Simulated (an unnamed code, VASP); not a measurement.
# CuF2 in two plane-wave programs

Wanted: the spread between two codes on one cell, functional and k mesh. The two relaxations start from unlike cells of this crystal (the structure described is the unnamed code's start), so only their ends are compared.

Main program and level: unnamed code; plane waves, with VASP 6.6.1 beside it; PBE with D3(BJ).

**1. Set-up**

It takes space group P2_1/c (No. 14, monoclinic). Conventional cell: a = 3.320 Å, b = 4.540 Å, c = 5.343 Å, α = 90.00°, β = 121.44°, γ = 90.00°. Cu has 6 F at 1.91 to 2.31 Å nearest. F has 3 Cu at 1.91 to 2.31 Å nearest. Farther neighbours and most contacts between anions are not listed.

**2. The unnamed code: relaxation of cell and atoms, PBE with D3(BJ)**

The unnamed code runs on its default PAW (the set named soft_2) files.

The relaxed volume is the usual yardstick between codes: in a stiff, nearly cubic crystal its relative difference is about their pressure difference at one cell divided by the bulk modulus.

input.yaml reads:

```yaml
crystal:
  lattice:
    - [3.32, 0.0, 0.0]
    - [0.0, 4.54, 0.0]
    - [-2.7868682953, 0.0, 4.5589330534]
  atoms:
    - { symbol: Cu, position: [0.0, 0.0, 0.0], spin: 1.0 }
    - { symbol: Cu, position: [0.0, 0.5, 0.5], spin: -1.0 }
    - { symbol: F, position: [0.256, 0.3, 0.3] }
    - { symbol: F, position: [0.744, 0.8, 0.2] }
    - { symbol: F, position: [0.744, 0.7, 0.7] }
    - { symbol: F, position: [0.256, 0.2, 0.8] }
kpoints:
  mp_grid: { grid: [8, 6, 6] }
hamiltonian:
  xc: pbe
  dispersion: d3bj
scf:
  occupations: { method: gaussian, width: 0.02 }
output:
  forces: true
  stress: true
  eigenvalues: true
  populations: true
  write_density: true
  write_potential: true
  elf: true
  volumetric_format: npy
magnetization:
  spin_polarized: true
relax:
  adjacent_minimum: "off"
  f_tol: 0.005
  max_steps: 60
  cell: { stress_tol: 0.03 }
```

Launch:

```bash
dft run input.yaml --threads 4 --pin off --max-ram 16384MiB --backend cpu --events-out ev --progress --plain --runs-dir out
```

Numbers of over 12 decimals in the logs are rounded to 6 here.

Log:

```text
Engine: dft, aarch64-unknown-linux-gnu
Pseudopotentials: kind: paw
Pseudopotential: Cu, paw, valence charge 19, recommended cutoff 420 eV (normal), Cu.paw
Pseudopotential: F, paw, valence charge 7, recommended cutoff 420 eV (normal), F.paw
Functional definition: PBE
  parameter kappa = 0.804
  parameter beta = 0.066725
  exchange = pbe_x(kappa = kappa, mu = beta*pi^2/3)
  correlation = pbe_c(beta = beta)
Crystal: 6 atoms, lattice volume = 68.716 Å³
Basis set: ecut = 420 eV, 1353 PW (Γ), exchange–correlation on 48×64×72 points (8 copies of the dense FFT grid, shifted against one another)
Bands: 41, of which v1, the nominal top of the filled ones, is band 33 counted from 1 (32 counted from 0)
Symmetry: 2 space group operations
Space group: P-1 (ITA 2), of the structure as read, at distance tolerance 4.1e-5 Å
Magnetic group: BNS 14.79 (UNI 86), of the structure as read, at distance tolerance 4.1e-5 Å
k-points: 148 of 288
Non-local potential: Cu, projectors of the file, l = 0: 3, l = 1: 2, l = 2: 3, l = 3: 1
Non-local potential: F, projectors of the file, l = 0: 2, l = 1: 2, l = 2: 1
PAW form: soft (Blöchl's): semilocal exchange-correlation on the pseudo side does not see the compensation charge
PAW one-centre angular grid: Cu, 590 points (default); XC on 64 Gauss nodes
PAW one-centre angular grid: F, 110 points (default); XC on 64 Gauss nodes
Initial density: superposition of atomic densities (chi_scale 0.1, normalization cell, long waves kept (reshape's long-wave potential 0.01 eV rms))
Starting moments: Σ|m| = 2 μB on 2 of 6 sites
Starting magnetic order: altermagnet, d-wave, bulk spin-momentum locking; spin-degenerate plane through Γ normal to [0 1 0] of the run's lattice
Initial wavefunctions: pseudopotential atomic-orbital guess
Functional: x = pbe(κ = 0.804, μ = 0.219515), c = pbe(β = 0.066725)
SCF iter   1: F=—  HF=-16489.493657 eV  |F-HF|=—  |Δ(HF+E_count)|=         —  Δρ=1.53e-1 (↑1.53e-1 ↓1.53e-1)  dr2=3.54e1  dr2_m=3.85e0  M=0.000 μB ∫|m|=0.301 μB  β_m=0.30  ethr=3.10e-3  ⟨swp⟩=5.9  Hψ=46216  notcnv=0  defer=1
preconditioner: auto → Kerker (q_TF=auto, 2.710 Å⁻¹)  [metal: Δε(μ)=0.004 eV  Ē_g=16.401 eV  σ=0.020 eV  W_gap=0.12  n_scr=22 (ndim 8)  ℏωp=31.7 eV  f_vac=0.126  D(μ)=6.31/eV (n_scr^D=74)]
spin=Collinear: Kerker preconditioning applied to the charge; magnetization (m = ρ↑ − ρ↓) channel mixes plain (no charge-response kernel on spin).
SCF iter   2: F=—  HF=-16482.491515 eV  |F-HF|=—  |Δ(HF+E_count)|=    7.00e0  Δρ=4.63e-2 (↑4.63e-2 ↓4.63e-2)  dr2=2.00e0  dr2_m=6.87e-1  M=0.000 μB ∫|m|=0.837 μB  β_m=0.30  ethr=3.10e-3  ⟨swp⟩=3.1  Hψ=27387  notcnv=0  defer=816
SCF iter   3: F=—  HF=-16482.080089 eV  |F-HF|=—  |Δ(HF+E_count)|=   4.11e-1  Δρ=2.68e-2 (↑2.68e-2 ↓2.68e-2)  dr2=6.64e-1  dr2_m=1.98e-1  M=0.000 μB ∫|m|=1.008 μB  β_m=0.30  ethr=3.03e-3  ⟨swp⟩=2.4  Hψ=19791  notcnv=0  defer=810
SCF iter   4: F=—  HF=-16482.355026 eV  |F-HF|=—  |Δ(HF+E_count)|=   2.75e-1  Δρ=1.63e-2 (↑1.63e-2 ↓1.63e-2)  dr2=2.30e-1  dr2_m=6.09e-2  M=-0.000 μB ∫|m|=1.243 μB  β_m=1.00  ethr=1.01e-3  ⟨swp⟩=3.0  Hψ=24835  notcnv=0  defer=810
SCF iter   5: F=—  HF=-16482.475227 eV  |F-HF|=—  |Δ(HF+E_count)|=   1.20e-1  Δρ=1.25e-2 (↑1.25e-2 ↓1.25e-2)  dr2=1.62e-1  dr2_m=2.93e-2  M=0.000 μB ∫|m|=1.425 μB  β_m=1.00  ethr=3.49e-4  ⟨swp⟩=2.9  Hψ=23023  notcnv=0  defer=816
SCF iter   6: F=—  HF=-16482.497040 eV  |F-HF|=—  |Δ(HF+E_count)|=   2.18e-2  Δρ=5.09e-3 (↑5.09e-3 ↓5.07e-3)  dr2=3.38e-2  dr2_m=3.25e-3  M=-0.000 μB ∫|m|=1.488 μB  β_m=1.00  ethr=2.45e-4  ⟨swp⟩=2.0  Hψ=12866  notcnv=0  defer=816
SCF iter   7: F=—  HF=-16482.510858 eV  |F-HF|=—  |Δ(HF+E_count)|=   1.38e-2  Δρ=1.67e-3 (↑1.65e-3 ↓1.67e-3)  dr2=2.12e-3  dr2_m=4.73e-4  M=0.000 μB ∫|m|=1.514 μB  β_m=0.30  ethr=5.12e-5  ⟨swp⟩=3.0  Hψ=16797  notcnv=0  defer=816
Mixer restart at iter 7: flushing history
spin-set hold released at iteration 7 (site moments contracting): the magnetisation degrees of freedom join the quasi-Newton model from the next iteration; the mixer history was flushed
SCF iter   8: F=—  HF=-16482.536326 eV  |F-HF|=—  |Δ(HF+E_count)|=   2.55e-2  Δρ=2.05e-3 (↑2.05e-3 ↓2.02e-3)  dr2=1.03e-3  dr2_m=2.12e-3  M=-0.000 μB ∫|m|=1.541 μB  β_m=0.55  ethr=3.22e-6  ⟨swp⟩=2.0  Hψ=25516  notcnv=0  defer=810
SCF iter   9: F=—  HF=-16482.570299 eV  |F-HF|=—  |Δ(HF+E_count)|=   3.40e-2  Δρ=1.94e-3 (↑1.65e-3 ↓1.94e-3)  dr2=2.88e-3  dr2_m=7.33e-4  M=0.000 μB ∫|m|=1.599 μB  β_m=0.62  ethr=1.56e-6  ⟨swp⟩=2.0  Hψ=22654  notcnv=0  defer=810
[...]
SCF iter   5: F=—  HF=-16482.617554 eV  |F-HF|=—  |Δ(HF+E_count)|=   1.27e-8  Δρ=5.87e-6 (↑5.87e-6 ↓5.06e-6)  dr2=5.37e-8  dr2_m=1.69e-9  M=0.000 μB ∫|m|=1.629 μB  β_m=0.58  ethr=5.95e-11  ⟨swp⟩=2.0  Hψ=20521  notcnv=0
SCF iter   6: F=-16482.617554 eV  HF=-16482.617554 eV  |F-HF|=3.25e-9  |Δ(HF+E_count)|=   4.38e-9  Δρ=1.81e-6 (↑1.11e-6 ↓1.81e-6)  dr2=3.86e-9  dr2_m=3.28e-10  M=0.000 μB ∫|m|=1.629 μB  ethr=6.18e-12  ⟨swp⟩=5.0  Hψ=66235  notcnv=0
SCF 15 converged in 6 iterations: F = -16482.617554 eV  dr2 = 3.86e-9
relax step  15: F+E_penalty+E_count = -16482.61755390 eV  Δ(F+E_penalty+E_count) = +1.076e-4 eV  max|allowed force component| = 4.648e-4 eV/Å  Δτ_max = 0.0004 Å  P = +0.003 GPa  Ω = 72.040 Å³  energy of the carried Pulay correction = -1.174e-4 eV  (6 SCF iters, dr2 threshold 4.08e-9 eV, accepted)
iter 1 solved again at ethr=2.04e-7 eV; its pass at ethr=3.10e-3 eV (dr2=1.34e-4 eV) is discarded
SCF iter   1: F=—  HF=-16482.617562 eV  |F-HF|=—  |Δ(HF+E_count)|=         —  Δρ=4.70e-5 (↑4.70e-5 ↓4.70e-5)  dr2=1.43e-7  dr2_m=2.54e-8  M=0.000 μB ∫|m|=1.629 μB  β_m=0.30  ethr=2.04e-7  ⟨swp⟩=3.0  Hψ=77518  notcnv=0
preconditioner: auto → Resta (q_TF=auto, 2.689 Å⁻¹)  ε∞=5.1  [insulator: Δε(μ)=0.456 eV  Ē_g=15.265 eV  σ=0.020 eV  W_gap=1.00  n_scr=22 (ndim 8)  ℏωp=30.9 eV  f_vac=0.191  D(μ)=0.00/eV (n_scr^D=0)  ε∞_Penn≈5.1]
spin=Collinear: Resta preconditioning applied to the charge; magnetization (m = ρ↑ − ρ↓) channel mixes plain (no charge-response kernel on spin).
SCF iter   2: F=—  HF=-16482.617636 eV  |F-HF|=—  |Δ(HF+E_count)|=   7.42e-5  Δρ=3.31e-5 (↑3.31e-5 ↓3.31e-5)  dr2=6.91e-8  dr2_m=1.24e-8  M=0.000 μB ∫|m|=1.629 μB  β_m=0.58  ethr=2.17e-10  ⟨swp⟩=2.0  Hψ=21689  notcnv=0
SCF iter   3: F=—  HF=-16482.617706 eV  |F-HF|=—  |Δ(HF+E_count)|=   7.00e-5  Δρ=8.87e-6 (↑6.93e-6 ↓8.87e-6)  dr2=5.24e-8  dr2_m=2.12e-9  M=0.000 μB ∫|m|=1.629 μB  β_m=0.45  ethr=1.05e-10  ⟨swp⟩=2.0  Hψ=18366  notcnv=0
SCF iter   4: F=—  HF=-16482.617709 eV  |F-HF|=—  |Δ(HF+E_count)|=   2.11e-6  Δρ=1.45e-6 (↑1.45e-6 ↓9.65e-7)  dr2=2.49e-9  dr2_m=6.91e-11  M=0.000 μB ∫|m|=1.629 μB  β_m=0.36  ethr=7.94e-11  ⟨swp⟩=2.0  Hψ=20341  notcnv=0
SCF iter   5: F=—  HF=-16482.617709 eV  |F-HF|=—  |Δ(HF+E_count)|=   7.24e-9  Δρ=3.35e-7 (↑2.95e-7 ↓3.35e-7)  dr2=1.83e-10  dr2_m=5.59e-12  M=0.000 μB ∫|m|=1.629 μB  β_m=0.51  ethr=3.78e-12  ⟨swp⟩=2.0  Hψ=14513  notcnv=0
SCF iter   6: F=—  HF=-16482.617707 eV  |F-HF|=—  |Δ(HF+E_count)|=   1.24e-6  Δρ=1.52e-7 (↑1.51e-7 ↓1.52e-7)  dr2=4.20e-11  dr2_m=1.01e-12  M=0.000 μB ∫|m|=1.629 μB  β_m=0.71  ethr=1.00e-12  ⟨swp⟩=2.0  Hψ=19536  notcnv=0
SCF iter   7: F=-16482.617707 eV  HF=-16482.617707 eV  |F-HF|=1.46e-11  |Δ(HF+E_count)|=  1.86e-10  Δρ=7.03e-8 (↑7.03e-8 ↓6.81e-8)  dr2=1.30e-11  dr2_m=2.34e-13  M=0.000 μB ∫|m|=1.629 μB  ethr=1.00e-12  ⟨swp⟩=5.0  Hψ=48075  notcnv=0
SCF 16 converged in 7 iterations: F = -16482.617707 eV  dr2 = 1.30e-11
relax step  16: F+E_penalty+E_count = -16482.61770735 eV  Δ(F+E_penalty+E_count) = -1.535e-4 eV  max|allowed force component| = 4.818e-4 eV/Å  Δτ_max = 0.0000 Å  P = +0.004 GPa  Ω = 72.040 Å³  stress off target by 1.54e-2 GPa  SCF on the basis re-selected at this cell (its energy is not comparable with the rows above)  (7 SCF iters)
basis re-selected at this cell: Δ(F+E_penalty+E_count) = -1.535e-4 eV, ΔP = +0.001 GPa vs the last step (what re-selecting the basis moved, of the pressure what is left beyond the Pulay correction that the steps carried, after the strain that the cell walked since its last selection, with what the two solves' SCF thresholds leave and, on support functions, any second-order correction that the steps lacked; it is no m [...]
SCF converged after 7 iterations
Magnetization: 0.0000 μB (33.0000 up, 33.0000 down)
Absolute magnetization: 1.6143 μB (∫|ρ↑−ρ↓|, with the PAW one-centre terms)
Spin contamination: 0.8294 ħ² per cell (⟨S²⟩ above its minimum at these occupations)
Per-site moments (μB) at R_I (Å): [(0.622170, 0.790108), (-0.622170, 0.790108), (0.00135862, 0.790108), (-0.00135881, 0.790108), (0.00135862, 0.790108), (-0.00135881, 0.790108)]
Free energy (F): -16482.617707 eV
Harris-Foulkes:  -16482.617707 eV  (|F-HF|=1.46e-11)
Internal energy: -16482.617707 eV  (E = F + TS)
E sigma→0 (E₀):  -16482.617707 eV
Fermi energy:    5.684379 eV
--- Per-component energies (eV) ---
  E_band       = -1224.442223
  E_kinetic    = 1412.529770
  E_local      = -12860.851489  (includes V_loc(G=0)·N_el)
  E_nonlocal   = 1078.161933
  E_hartree    = 5469.963341
  E_xc         = -492.009114
  E_vxc        = -631.725991  (∫ρ·V_xc dr)
  E_paw        = -4125.923994  (= ΣΔE_a)
  E_vpaw       = -1162.492247  (= ΣTr[D̂ρ^β])
  E_aug_tail   = 0.008716  (compensation charges beyond the density's cutoff)
  E_ewald      = -6963.658265
  E_disp       = -0.838605  (pairwise vdW)
  E_smearing   = -0.000000  (= −TS)
  E_closure    = -0.000000  (closes the sum)
  Σ components = -16482.617707   (vs F -16482.617707, Δ=0.00e0)
--- Forces (eV/Å), atoms counted from 1 ---
  atom   1  Cu     0.00000000     0.00000000     0.00000000
  atom   2  Cu     0.00000000     0.00000000     0.00000000
  atom   3  F      0.00009352     0.00041730     0.00048175
  atom   4  F     -0.00010441     0.00040473    -0.00046495
  atom   5  F     -0.00009352    -0.00041730    -0.00048175
  atom   6  F      0.00010441    -0.00040473     0.00046495
  max |Σ_I F_I| component: 5.42e-20 eV/Å
--- Stress (GPa, compression-positive) ---
        0.005687      -0.000036       0.009629
       -0.000036      -0.000374      -0.000077
        0.009631      -0.000077       0.005933
  P = ⅓ Tr σ = 0.0037 GPa (0.037 kbar)
--- Band table (eV; the first three rows and the last of 296) ---
  k-point 0 ↑: bands = [... 29 lower, 4.4648, 4.6498, 5.1152, 5.4253, 6.5826, 8.8554, 14.1439, 14.3338, ... 4 higher]
  k-point 1 ↑: bands = [... 29 lower, 4.4774, 4.6146, 5.0642, 5.3900, 6.5035, 9.2232, 13.7207, 14.2966, ... 4 higher]
  k-point 2 ↑: bands = [... 29 lower, 4.5101, 4.6036, 4.9401, 5.2930, 6.3213, 10.1580, 12.6127, 14.6890, ... 4 higher]
  k-point 147 ↓: bands = [... 29 lower, 4.4082, 4.5065, 4.6485, 5.4566, 6.3597, 13.9466, 14.0448, 14.6140, ... 4 higher]
--- Relaxed structure (12 steps of the walk, 11 accepted, 4 SCFs on fresh bases) ---
  F+E_penalty+E_count = -16482.61770735 eV   max|allowed force component| = 4.818e-4 eV/Å   (the final SCF, on the basis selected at the relaxed cell)
  cell:  # Å, volume = 72.0397 Å³
    - [3.413827, 4.964575193240268e-6, 0.058079]
    - [6.7889070413586794e-6, 4.578744, 4.144069734531678e-6]
    - [-2.785877, -6.002930605814761e-9, 4.561365]
  atoms:
    - { symbol: Cu, position: [0.0, 0, 0] }
    - { symbol: Cu, position: [-1.1102230246251565e-16, 0.500000, 0.5] }
    - { symbol: F, position: [0.242505, 0.297831, 0.291771] }
    - { symbol: F, position: [0.757495, 0.797832, 0.208229] }
    - { symbol: F, position: [0.757495, 0.702169, 0.708229] }
    - { symbol: F, position: [0.242505, 0.202168, 0.791771] }
--- Löwdin populations: 6 sites ---
  site symbol       q [e]    m [muB]
     0     Cu     17.6863     0.5875
     1     Cu     17.6863    -0.5875
     2      F      7.5915     0.0014
     3      F      7.5915    -0.0014
     4      F      7.5915     0.0014
     5      F      7.5915    -0.0014
  spilling = 0.003961 (of n_electrons = 66.000000)
```

Wall time 3.9 min (4 threads of Arm Neoverse V1, shared host); peak memory 0.84 GiB.

In the SCF lines HF is the Harris–Foulkes energy and dr2 the Hartree energy of the density residual, in eV; the loop may stop once dr2 is under the threshold and the program's other checks hold. Hψ counts applications of the Hamiltonian.

(Part 1 of 2 ends here.)

[Lines on the potential files, build, host, timing and source positions are cut from VASP's logs without a mark.]

[Logs are printed without paths, hosts, clocks, repeated set-up lines and the standing remarks that a program may print on its own settings, such as how far it seeks lower states.]

[Hosts, paths, dates, database ids (printed as entryN), source tags and the programs' standing remarks are cut or masked in the printed files.]

[VASP runs that did not converge can be left out without a line of their own.]
